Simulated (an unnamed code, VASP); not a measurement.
# GaN in two plane-wave programs

One calculation is typed for both programs; each brings its own data sets and cutoff. How far apart do they land? The cell comes out of the VASP series on this material, whose earlier steps may have relaxed, scaled or displaced it; both programs get it as it stands.

Main program and level: unnamed code; plane waves, with VASP 6.6.1 beside it; single point at PBEsol, single point at PBEsol, spin-orbit coupling and band structure at PBEsol.

### Step 1. Starting point

The structure is cubic, space group F-43m (No. 216). The conventional cell has a = 4.507 Å, b = 4.507 Å, c = 4.507 Å, α = 90.00°, β = 90.00°, γ = 90.00°. Nearest to Ga lie 4 N at 1.95 Å. Nearest to N lie 4 Ga at 1.95 Å. Farther neighbours and most contacts between anions are not listed.

### Step 2. VASP: single point, PBEsol

With cell and atoms fixed, the geometry can't cause a difference; cores, projectors, grids and the points listed under the comparison can.

Lines of VASP's logs that name or quote its potential files are left out.

File INCAR:

```
SYSTEM = GaN
PREC = Accurate
ENCUT = 520
EDIFF = 1E-08
NELM = 100
ISMEAR = 0
SIGMA = 0.02
LREAL = .FALSE.
ALGO = Normal
GGA = PS
NBANDS = 15
LORBIT = 11
LWAVE = .FALSE.
LCHARG = .FALSE.
KPAR = 4
```

File POSCAR:

```
GaN
1.0
    0.0000000000      2.2535010000      2.2535010000
    2.2535010000      0.0000000000      2.2535010000
    2.2535010000      2.2535010000      0.0000000000
Ga N
1 1
Direct
    0.0000000000      0.0000000000      0.0000000000
    0.2500000000      0.2500000000      0.2500000000
```

File KPOINTS:

```
Automatic mesh
0
Gamma
10 10 10
0 0 0
```

File KPOINTS_OPT:

```
points round the band edges
26
Reciprocal
  0.0000000000   0.0000000000   0.0000000000 1
  0.0000000000   0.0000000000   0.0000000000 1
  0.0000000000  -0.0028692466  -0.0028692466 1
  0.0000000000   0.0028692466   0.0028692466 1
 -0.0028692466  -0.0000000000  -0.0028692466 1
  0.0028692466   0.0000000000   0.0028692466 1
 -0.0028692466  -0.0028692466  -0.0000000000 1
  0.0028692466   0.0028692466   0.0000000000 1
  0.0000000000  -0.0107596747  -0.0107596747 1
  0.0000000000   0.0107596747   0.0107596747 1
 -0.0107596747  -0.0000000000  -0.0107596747 1
  0.0107596747   0.0000000000   0.0107596747 1
 -0.0107596747  -0.0107596747  -0.0000000000 1
  0.0107596747   0.0107596747   0.0000000000 1
  0.0000000000  -0.0028692466  -0.0028692466 1
  0.0000000000   0.0028692466   0.0028692466 1
 -0.0028692466  -0.0000000000  -0.0028692466 1
  0.0028692466   0.0000000000   0.0028692466 1
 -0.0028692466  -0.0028692466  -0.0000000000 1
  0.0028692466   0.0028692466   0.0000000000 1
  0.0000000000  -0.0107596747  -0.0107596747 1
  0.0000000000   0.0107596747   0.0107596747 1
 -0.0107596747  -0.0000000000  -0.0107596747 1
  0.0107596747   0.0000000000   0.0107596747 1
 -0.0107596747  -0.0107596747  -0.0000000000 1
  0.0107596747   0.0107596747   0.0000000000 1
```

The projector-augmented-wave data sets are Ga_d and N (PBE family, release 64).

Command:

```console
mpirun -np 4 vasp_std
```

Numbers of over 12 decimals in the logs are rounded to 6 here.

Output:

```text
[banner, memory and clock lines left out]
running    4 mpi-ranks, on    1 nodes
 distrk:  each k-point on    1 cores,    4 groups
 distr:  one band on    1 cores,    1 groups

 POSCAR found type information on POSCAR GaN
 POSCAR found :  2 types and       2 ions
|                                                                             |
|               ----> ADVICE to this user running VASP <----                  |
|                                                                             |
|     You enforced a specific xc type in the INCAR file but a different       |
|     [... a line on the potential file left out ...]
|     I HOPE YOU KNOW WHAT YOU ARE DOING!                                     |
|                                                                             |

 LDA part: xc-table for (Slater+PW92), standard interpolation
 POSCAR, INCAR and KPOINTS ok, starting setup
 FFT: planning ... GRIDC
 FFT: planning ... GRID_SOFT
 FFT: planning ... GRID
 WAVECAR not read
 entering main loop
       N       E                     dE             d eps       ncg     rms          rms(c)
DAV:   1     0.818235370539E+02    0.81824E+02   -0.95356E+03  1552   0.216E+03
DAV:   2    -0.914851506935E+01   -0.90972E+02   -0.84809E+02  1641   0.331E+02
DAV:   3    -0.148600033247E+02   -0.57115E+01   -0.56888E+01  1599   0.743E+01
DAV:   4    -0.149274072864E+02   -0.67404E-01   -0.67396E-01  1754   0.868E+00
DAV:   5    -0.149284065390E+02   -0.99925E-03   -0.99925E-03  1691   0.947E-01    0.720E+00
DAV:   6    -0.131554605243E+02    0.17729E+01   -0.45003E+00  2122   0.418E+01    0.266E+00
DAV:   7    -0.131439700123E+02    0.11491E-01   -0.27101E-01  1550   0.610E+00    0.171E+00
DAV:   8    -0.131272103185E+02    0.16760E-01   -0.55540E-02  1753   0.278E+00    0.720E-01
DAV:   9    -0.131236477876E+02    0.35625E-02   -0.12609E-02  2089   0.244E+00    0.181E-01
DAV:  10    -0.131237894120E+02   -0.14162E-03   -0.12588E-03  1701   0.502E-01    0.100E-01
DAV:  11    -0.131237467854E+02    0.42627E-04   -0.14851E-04  2101   0.210E-01    0.555E-03
DAV:  12    -0.131237487411E+02   -0.19557E-05   -0.14114E-05  1648   0.427E-02    0.199E-03
DAV:  13    -0.131237487321E+02    0.90540E-08   -0.41071E-07  1802   0.726E-03    0.699E-04
DAV:  14    -0.131237487141E+02    0.17943E-07   -0.86734E-09  1268   0.903E-04    0.149E-04
DAV:  15    -0.131237487141E+02   -0.81855E-11   -0.88036E-10   929   0.403E-04
   1 F= -.13123749E+02 E0= -.13123749E+02  d E =-.252074E-15
 Start KPOINTS_OPT (optional k-point list driver)
k-point batch [1-26\26]
       N       E                     dE             ncg
DAV:   1     0.121169651617E+04    0.29683E+03      836
DAV:   2    -0.117026799249E+04   -0.23820E+04      850
DAV:   3    -0.134937237074E+04   -0.17910E+03      850
DAV:   4    -0.135185501344E+04   -0.24826E+01     1084
DAV:   5    -0.135187847160E+04   -0.23458E-01      920
DAV:   6    -0.135187912635E+04   -0.65475E-03     1229
DAV:   7    -0.135187913378E+04   -0.74305E-05     1018
DAV:   8    -0.135187913412E+04   -0.34087E-06     1012
DAV:   9    -0.135187913414E+04   -0.16207E-07      871
DAV:  10    -0.135187913414E+04   -0.23340E-08      929
```

From OUTCAR (step 2):

```text
ion  position               nearest neighbor table
   1  0.000  0.000  0.000-   2 1.95   2 1.95   2 1.95   2 1.95
   2  0.250  0.250  0.250-   1 1.95   1 1.95   1 1.95   1 1.95

  LATTYP: Found a face centered cubic cell.
 ALAT       =     4.5070020000

 Subroutine GETGRP returns: Found 24 space group operations
 (whereof 24 operations were pure point group operations)

The static configuration has the point symmetry T_d .

 Found     47 irreducible k-points:

   k-points           NKPTS =     47   k-points in BZ     NKDIM =     47   number of bands    NBANDS=     15

   dimension x,y,z NGX =    24 NGY =   24 NGZ =   24
   dimension x,y,z NGXF=    48 NGYF=   48 NGZF=   48

   ENCUT  =  520.0 eV  38.22 Ry    6.18 a.u.   5.93  5.93  5.93*2*pi/ulx,y,z

   NELECT =      18.0000    total number of electrons

 k-points in reciprocal lattice and weights: Automatic mesh
   0.00000000  0.00000000  0.00000000       0.001
   0.10000000  0.00000000  0.00000000       0.008
   0.20000000  0.00000000  0.00000000       0.008
   0.30000000  0.00000000  0.00000000       0.008
   0.40000000  0.00000000  0.00000000       0.008
   0.50000000  0.00000000  0.00000000       0.004
   0.10000000  0.10000000  0.00000000       0.006
   0.20000000  0.10000000  0.00000000       0.024
   0.30000000  0.10000000  0.00000000       0.024
[...]
-0.30000000  0.40000000  0.20000000       0.024
  -0.30000000  0.50000000  0.20000000       0.012

 average (electrostatic) potential at core
       1 -63.3394       2 -62.1902

 E-fermi :   5.2489

 k-point     1 :       0.0000    0.0000    0.0000
  band No.  band energies     occupation
    ...
      5      -7.9276      2.00000
      6      -7.9276      2.00000
      7       5.1477      2.00000
      8       5.1477      2.00000
      9       5.1477      2.00000
     10       6.8316      0.00000
     11      15.3519      0.00000
     12      15.3519      0.00000
     13      15.3519      0.00000
     14      22.5341      0.00000
    ...

 k-point     2 :       0.1000    0.0000    0.0000
  band No.  band energies     occupation
    ...
      5      -7.9289      2.00000
      6      -7.9289      2.00000
      7       4.0383      2.00000
      8       5.0396      2.00000
      9       5.0396      2.00000
     10       7.6931      0.00000
     11      14.8490      0.00000
     12      15.5174      0.00000
     13      15.5175      0.00000
     14      22.5117      0.00000
    ...

 k-point     3 :       0.2000    0.0000    0.0000
  band No.  band energies     occupation
    ...
      5      -7.9277      2.00000
      6      -7.9277      2.00000
      7       2.2181      2.00000
      8       4.7743      2.00000
      9       4.7743      2.00000
     10       8.7640      0.00000
     11      14.0703      0.00000
     12      15.7842      0.00000
     13      15.7842      0.00000
     14      21.3961      0.00000
    ...

  Total       -0.2011194     -0.2011194     -0.2011194     -0.0000000     -0.0000000     -0.0000000
  in kB      -14.0786609    -14.0786609    -14.0786609     -0.0000000     -0.0000000     -0.0000000
  external PRESSURE =     -14.0786609 kB  Pullay stress =       0.0000000 kB

  energy-cutoff  :      520.00
  volume of cell :       22.89
      direct lattice vectors                 reciprocal lattice vectors
     0.000000000  2.253501000  2.253501000    -0.221876982  0.221876982  0.221876982
     2.253501000  0.000000000  2.253501000     0.221876982 -0.221876982  0.221876982
     2.253501000  2.253501000  0.000000000     0.221876982  0.221876982 -0.221876982

 POSITION                                       TOTAL-FORCE (eV/Angst)
 -----------------------------------------------------------------------------------
      0.00000      0.00000      0.00000        -0.000000     -0.000000     -0.000000
      1.12675      1.12675      1.12675         0.000000      0.000000      0.000000
 -----------------------------------------------------------------------------------
    total drift:                                0.000001      0.000001      0.000001

  FREE ENERGIE OF THE ION-ELECTRON SYSTEM (eV)
  ---------------------------------------------------
  free  energy   TOTEN  =       -13.1237487141 eV

  energy  without entropy=      -13.1237487141  energy(sigma->0) =      -13.12374871

 total charge
# of ion       s       p       d       tot
------------------------------------------
    1        0.792   0.905  10.179  11.875
    2        1.218   2.503   0.000   3.720
--------------------------------------------------
tot          2.010   3.407  10.179  15.595

[... 3 further parts left out ...]
```

The run ends at a pressure of -1.41 GPa.

### Step 3. The unnamed code: single point, PBEsol

The unnamed code runs on its default PAW (the set named soft_2) files.

The same cell, functional, mesh and smearing now go to the unnamed code, which takes its cutoff from its data sets.

File input.yaml:

```yaml
crystal:
  lattice:
    - [0.0, 2.253501, 2.253501]
    - [2.253501, 0.0, 2.253501]
    - [2.253501, 2.253501, 0.0]
  atoms:
    - { symbol: Ga, position: [0.0, 0.0, 0.0] }
    - { symbol: "N", position: [0.25, 0.25, 0.25] }
hamiltonian:
  xc: pbesol
  pseudopotentials: { kind: paw }
kpoints:
  mp_grid: { grid: [10, 10, 10] }
scf:
  occupations: { method: gaussian, width: 0.02 }
  n_extra_bands: 4
output:
  forces: true
  stress: true
  eigenvalues: true
```

Command:

```console
dft run input.yaml --threads 2 --pin off --max-ram 4608MiB --backend cpu --events-out ev --progress --plain --runs-dir out
```

Output:

```text
scf.n_extra_bands = 4 over 9 filled bands (N_el = 18.0): the run solves 13 bands
Engine: dft, x86_64-unknown-linux-gnu
Pseudopotentials: kind: paw
Pseudopotential: Ga, paw, valence charge 13, recommended cutoff 420 eV (normal), Ga.paw
Pseudopotential: N, paw, valence charge 5, recommended cutoff 420 eV (normal), N.paw
Functional definition: PBEsol
  exchange = pbesol_x
  correlation = pbesol_c
Crystal: 2 atoms, lattice volume = 22.888 Å³
Basis set: ecut = 420 eV, 459 PW (Γ), exchange–correlation on 48×48×48 points (8 copies of the dense FFT grid, shifted against one another)
Bands: 13, of which v1, the nominal top of the filled ones, is band 9 counted from 1 (8 counted from 0)
Symmetry: 24 space group operations
Space group: F-43m (ITA 216), of the structure as read, at distance tolerance 2.8e-5 Å
k-points: 47 of 1000 (time reversal used)
Non-local potential: Ga, projectors of the file, l = 0: 2, l = 1: 2, l = 2: 3, l = 3: 1
Non-local potential: N, projectors of the file, l = 0: 2, l = 1: 2, l = 2: 1
PAW form: soft (Blöchl's): semilocal exchange-correlation on the pseudo side does not see the compensation charge
PAW frozen core: Ga, regenerated for the run's functional, and the local potential with it (the file was generated under x = pbe(κ = 0.804, μ = 0.219515), c = pbe(β = 0.066725))
PAW frozen core: N, regenerated for the run's functional, and the local potential with it (the file was generated under x = pbe(κ = 0.804, μ = 0.219515), c = pbe(β = 0.066725))
PAW one-centre angular grid: Ga, 590 points (default); XC on 64 Gauss nodes
PAW one-centre angular grid: N, 110 points (default); XC on 64 Gauss nodes
Initial density: superposition of atomic densities (neutral atoms: chi_scale 0, normalization atom), corrected by the library's trained network
Initial wavefunctions: pseudopotential atomic-orbital guess
Functional: x = pbesol(κ = 0.804, μ = 0.123457), c = pbesol(β = 0.046)
SCF iter   1: F=—  HF=-4122.844167 eV  |F-HF|=—  |Δ(HF+E_count)|=         —  Δρ=1.23e-2  dr2=3.37e-2  ethr=1.77e-3  ⟨swp⟩=4.9  Hψ=3269  notcnv=0
preconditioner: auto → none  [insulator: Δε(μ)=1.570 eV  Ē_g=18.624 eV  σ=0.020 eV  W_gap=1.00  n_scr=8 (ndim 8)  ℏωp=32.9 eV  f_vac=0.001  D(μ)=0.00/eV (n_scr^D=0)  ε∞_Penn≈4.1]
SCF iter   2: F=—  HF=-4122.835727 eV  |F-HF|=—  |Δ(HF+E_count)|=   8.44e-3  Δρ=4.09e-3  dr2=4.34e-3  ethr=1.87e-4  ⟨swp⟩=2.0  Hψ=1171  notcnv=0
SCF iter   3: F=—  HF=-4122.834644 eV  |F-HF|=—  |Δ(HF+E_count)|=   1.08e-3  Δρ=1.03e-3  dr2=1.01e-4  ethr=2.41e-5  ⟨swp⟩=2.5  Hψ=1078  notcnv=0
SCF iter   4: F=—  HF=-4122.834558 eV  |F-HF|=—  |Δ(HF+E_count)|=   8.58e-5  Δρ=3.23e-4  dr2=7.99e-6  ethr=5.62e-7  ⟨swp⟩=2.1  Hψ=977  notcnv=0
SCF iter   5: F=—  HF=-4122.834565 eV  |F-HF|=—  |Δ(HF+E_count)|=   7.19e-6  Δρ=2.69e-5  dr2=1.15e-7  ethr=4.44e-8  ⟨swp⟩=2.0  Hψ=970  notcnv=0
SCF iter   6: F=-4122.834565 eV  HF=-4122.834565 eV  |F-HF|=5.22e-10  |Δ(HF+E_count)|=   1.90e-8  Δρ=3.81e-6  dr2=1.30e-9  ethr=5.56e-10  ⟨swp⟩=4.1  Hψ=1930  notcnv=0
SCF 1 converged in 6 iterations: F = -4122.834565 eV  dr2 = 1.30e-9
  greatest PAW one-centre occupation: 0.995 electrons in one spin orbital (limit 2), on the Ga atom at site 0 (counted from 0), in its partial waves of l = 2
SCF converged after 6 iterations
Free energy (F): -4122.834565 eV
Harris-Foulkes:  -4122.834565 eV  (|F-HF|=5.22e-10)
Internal energy: -4122.834565 eV  (E = F + TS)
E sigma→0 (E₀):  -4122.834565 eV
Fermi energy:    10.341925 eV
--- Per-component energies (eV) ---
  E_band       = -8.216469
  E_kinetic    = 246.426424
  E_local      = -1949.944517  (includes V_loc(G=0)·N_el)
  E_nonlocal   = 475.410127
  E_hartree    = 895.321235
  E_xc         = -127.612413
  E_vxc        = -133.757782  (∫ρ·V_xc dr)
  E_paw        = -2075.891950  (= ΣΔE_a)
  E_vpaw       = -436.993610  (= ΣTr[D̂ρ^β])
  E_aug_tail   = 0.000130  (compensation charges beyond the density's cutoff)
  E_ewald      = -1587.434678
  E_core_change = 0.891077  (= ΣΔE_core)
  E_smearing   = -0.000000  (= −TS)
  E_closure    = -0.000000  (closes the sum)
  Σ components = -4122.834565   (vs F -4122.834565, Δ=0.00e0)
--- Forces (eV/Å), atoms counted from 1 ---
  atom   1  Ga     0.00000000     0.00000000     0.00000000
  atom   2  N     -0.00000000     0.00000000     0.00000000
  max |Σ_I F_I| component: 3.93e-17 eV/Å
--- Stress (GPa, compression-positive) ---
       -1.108630       0.000000      -0.000000
        0.000000      -1.108630       0.000000
       -0.000000       0.000000      -1.108630
  P = ⅓ Tr σ = -1.1086 GPa (-11.086 kbar)
--- Band table (eV; the first three rows and the last of 47) ---
  k-point 0: bands = [... 5 lower, -3.6508, 9.5095, 9.5095, 9.5095, 11.1741, 19.7113, 19.7113, 19.7113]
  k-point 1: bands = [... 5 lower, -3.6521, 8.3962, 9.4022, 9.4022, 12.0397, 19.2089, 19.8759, 19.8759]
  k-point 2: bands = [... 5 lower, -3.6510, 6.5749, 9.1364, 9.1364, 13.1113, 18.4291, 20.1389, 20.1389]
  k-point 46: bands = [... 5 lower, -1.6678, 3.7102, 5.8705, 5.8948, 15.2283, 17.6578, 20.1291, 20.5298]
```

It took 0.5 s on 2 threads of AMD EPYC 9R14 (Zen 4), shared host; peak memory 0.36 GiB.

In the SCF lines HF is the Harris–Foulkes energy and dr2 the Hartree energy of the density residual, in eV; the loop may stop once dr2 is under the threshold and the program's other checks hold. Hψ counts applications of the Hamiltonian.

The run ends at a pressure of -1.11 GPa.

### Step 4. Comparison

Known differences besides the PAW data sets themselves: the cutoff is 420 eV in the unnamed code and 520 eV in VASP; the unnamed code makes its cores anew for this functional, VASP keeps those of its PBE data sets; VASP leaves aspherical gradient terms in its spheres out (LASPH is not set), the unnamed code keeps them. Total energies have different zeros and are not compared.

Compared:

```tsv
quantity	unnamed code	VASP	difference
pressure (GPa)	-1.11	-1.41	+0.30
gap on the k mesh (eV)	1.665	1.684	-0.019
```

The unnamed code's pressure holds a Pulay correction of 0.52 GPa; VASP's holds none.

### Step 5. VASP: single point, PBEsol, spin-orbit coupling

With cell and atoms fixed, the geometry can't cause a difference; cores, projectors, grids and the points listed under the comparison can.

Changes to INCAR since step 2:

```diff
@@ -10,3 +10,8 @@
 GGA = PS
-NBANDS = 15
+LNONCOLLINEAR = .TRUE.
+MAGMOM = 0 0 0 0 0 0
+NBANDS = 30
+GGA_COMPAT = .FALSE.
+LASPH = .TRUE.
+LSORBIT = .TRUE.
 LORBIT = 11
```

POSCAR is that of step 2.

KPOINTS is that of step 2.

KPOINTS_OPT is that of step 2.

Command:

```console
mpirun -np 4 vasp_ncl
```

Output:

```text
[banner, memory and clock lines left out]
running    4 mpi-ranks, on    1 nodes
[...]
[... a notice as in an earlier step ...]

 LDA part: xc-table for (Slater+PW92), standard interpolation
 POSCAR, INCAR and KPOINTS ok, starting setup
[...]
entering main loop
       N       E                     dE             d eps       ncg     rms          rms(c)
DAV:   1     0.139959279175E+03    0.13996E+03   -0.86735E+03  5412   0.220E+03
DAV:   2     0.421732222207E+01   -0.13574E+03   -0.12532E+03  4574   0.483E+02
DAV:   3    -0.143045278305E+02   -0.18522E+02   -0.18211E+02  4978   0.131E+02
DAV:   4    -0.149207512274E+02   -0.61622E+00   -0.61489E+00  4988   0.262E+01
[...]
DAV:  16    -0.131274121990E+02   -0.44495E-07   -0.50882E-08  5932   0.229E-03    0.775E-04
DAV:  17    -0.131274121576E+02    0.41452E-07   -0.11492E-08  4426   0.208E-03    0.252E-04
DAV:  18    -0.131274121527E+02    0.48158E-08   -0.31124E-09  2664   0.519E-04
   1 F= -.13127412E+02 E0= -.13127412E+02  d E =-.266834E-19  mag=    -0.0000     0.0000     0.0000
 Start KPOINTS_OPT (optional k-point list driver)
k-point batch [1-26\26]
       N       E                     dE             ncg
DAV:   1     0.213681306991E+04    0.19704E+04     1884
DAV:   2    -0.128780962101E+04   -0.34246E+04     1670
DAV:   3    -0.174423128384E+04   -0.45642E+03     1812
DAV:   4    -0.176109644725E+04   -0.16865E+02     1888
[...]
DAV:   8    -0.176145070327E+04   -0.53098E-05     2238
DAV:   9    -0.176145070337E+04   -0.10040E-06     1460
DAV:  10    -0.176145070338E+04   -0.96634E-08     1246
```

From OUTCAR (step 5):

```text
  Total       -0.1905084     -0.1905084     -0.1905084      0.0000000      0.0000000     -0.0000000
  in kB      -13.3358758    -13.3358758    -13.3358758      0.0000000      0.0000000     -0.0000000
  external PRESSURE =     -13.3358758 kB  Pullay stress =       0.0000000 kB

 POSITION                                       TOTAL-FORCE (eV/Angst)
 -----------------------------------------------------------------------------------
      0.00000      0.00000      0.00000        -0.000000      0.000000     -0.000000
      1.12675      1.12675      1.12675         0.000000     -0.000000      0.000000
 -----------------------------------------------------------------------------------
    total drift:                                0.000002      0.000002      0.000002

  FREE ENERGIE OF THE ION-ELECTRON SYSTEM (eV)
  ---------------------------------------------------
  free  energy   TOTEN  =       -13.1274121527 eV

  energy  without entropy=      -13.1274121527  energy(sigma->0) =      -13.12741215

 magnetization (x)
# of ion       s       p       d       tot
------------------------------------------
    1       -0.000  -0.000  -0.000  -0.000
    2       -0.000  -0.000   0.000  -0.000
--------------------------------------------------
tot         -0.000  -0.000  -0.000  -0.000

 magnetization (y)
# of ion       s       p       d       tot
------------------------------------------
    1        0.000   0.000  -0.000  -0.000
    2       -0.000   0.000   0.000   0.000
--------------------------------------------------
tot         -0.000   0.000  -0.000   0.000

 magnetization (z)
# of ion       s       p       d       tot
------------------------------------------
    1       -0.000  -0.000   0.000  -0.000
    2       -0.000  -0.000   0.000  -0.000
--------------------------------------------------
tot         -0.000  -0.000   0.000  -0.000

[... 1 part as in an earlier step ...]

[... 2 further parts left out ...]
[key lines of the parts left out:]
E-fermi :   5.2696
```

The run ends at a pressure of -1.33 GPa.

(Part 1 of 2 ends here.)

[Lines on the potential files, build, host, timing and source positions are cut from VASP's logs without a mark.]

[Logs are printed without paths, hosts, clocks, repeated set-up lines and the standing remarks that a program may print on its own settings, such as how far it seeks lower states.]

[Hosts, paths, dates, database ids (printed as entryN), source tags and the programs' standing remarks are cut or masked in the printed files.]
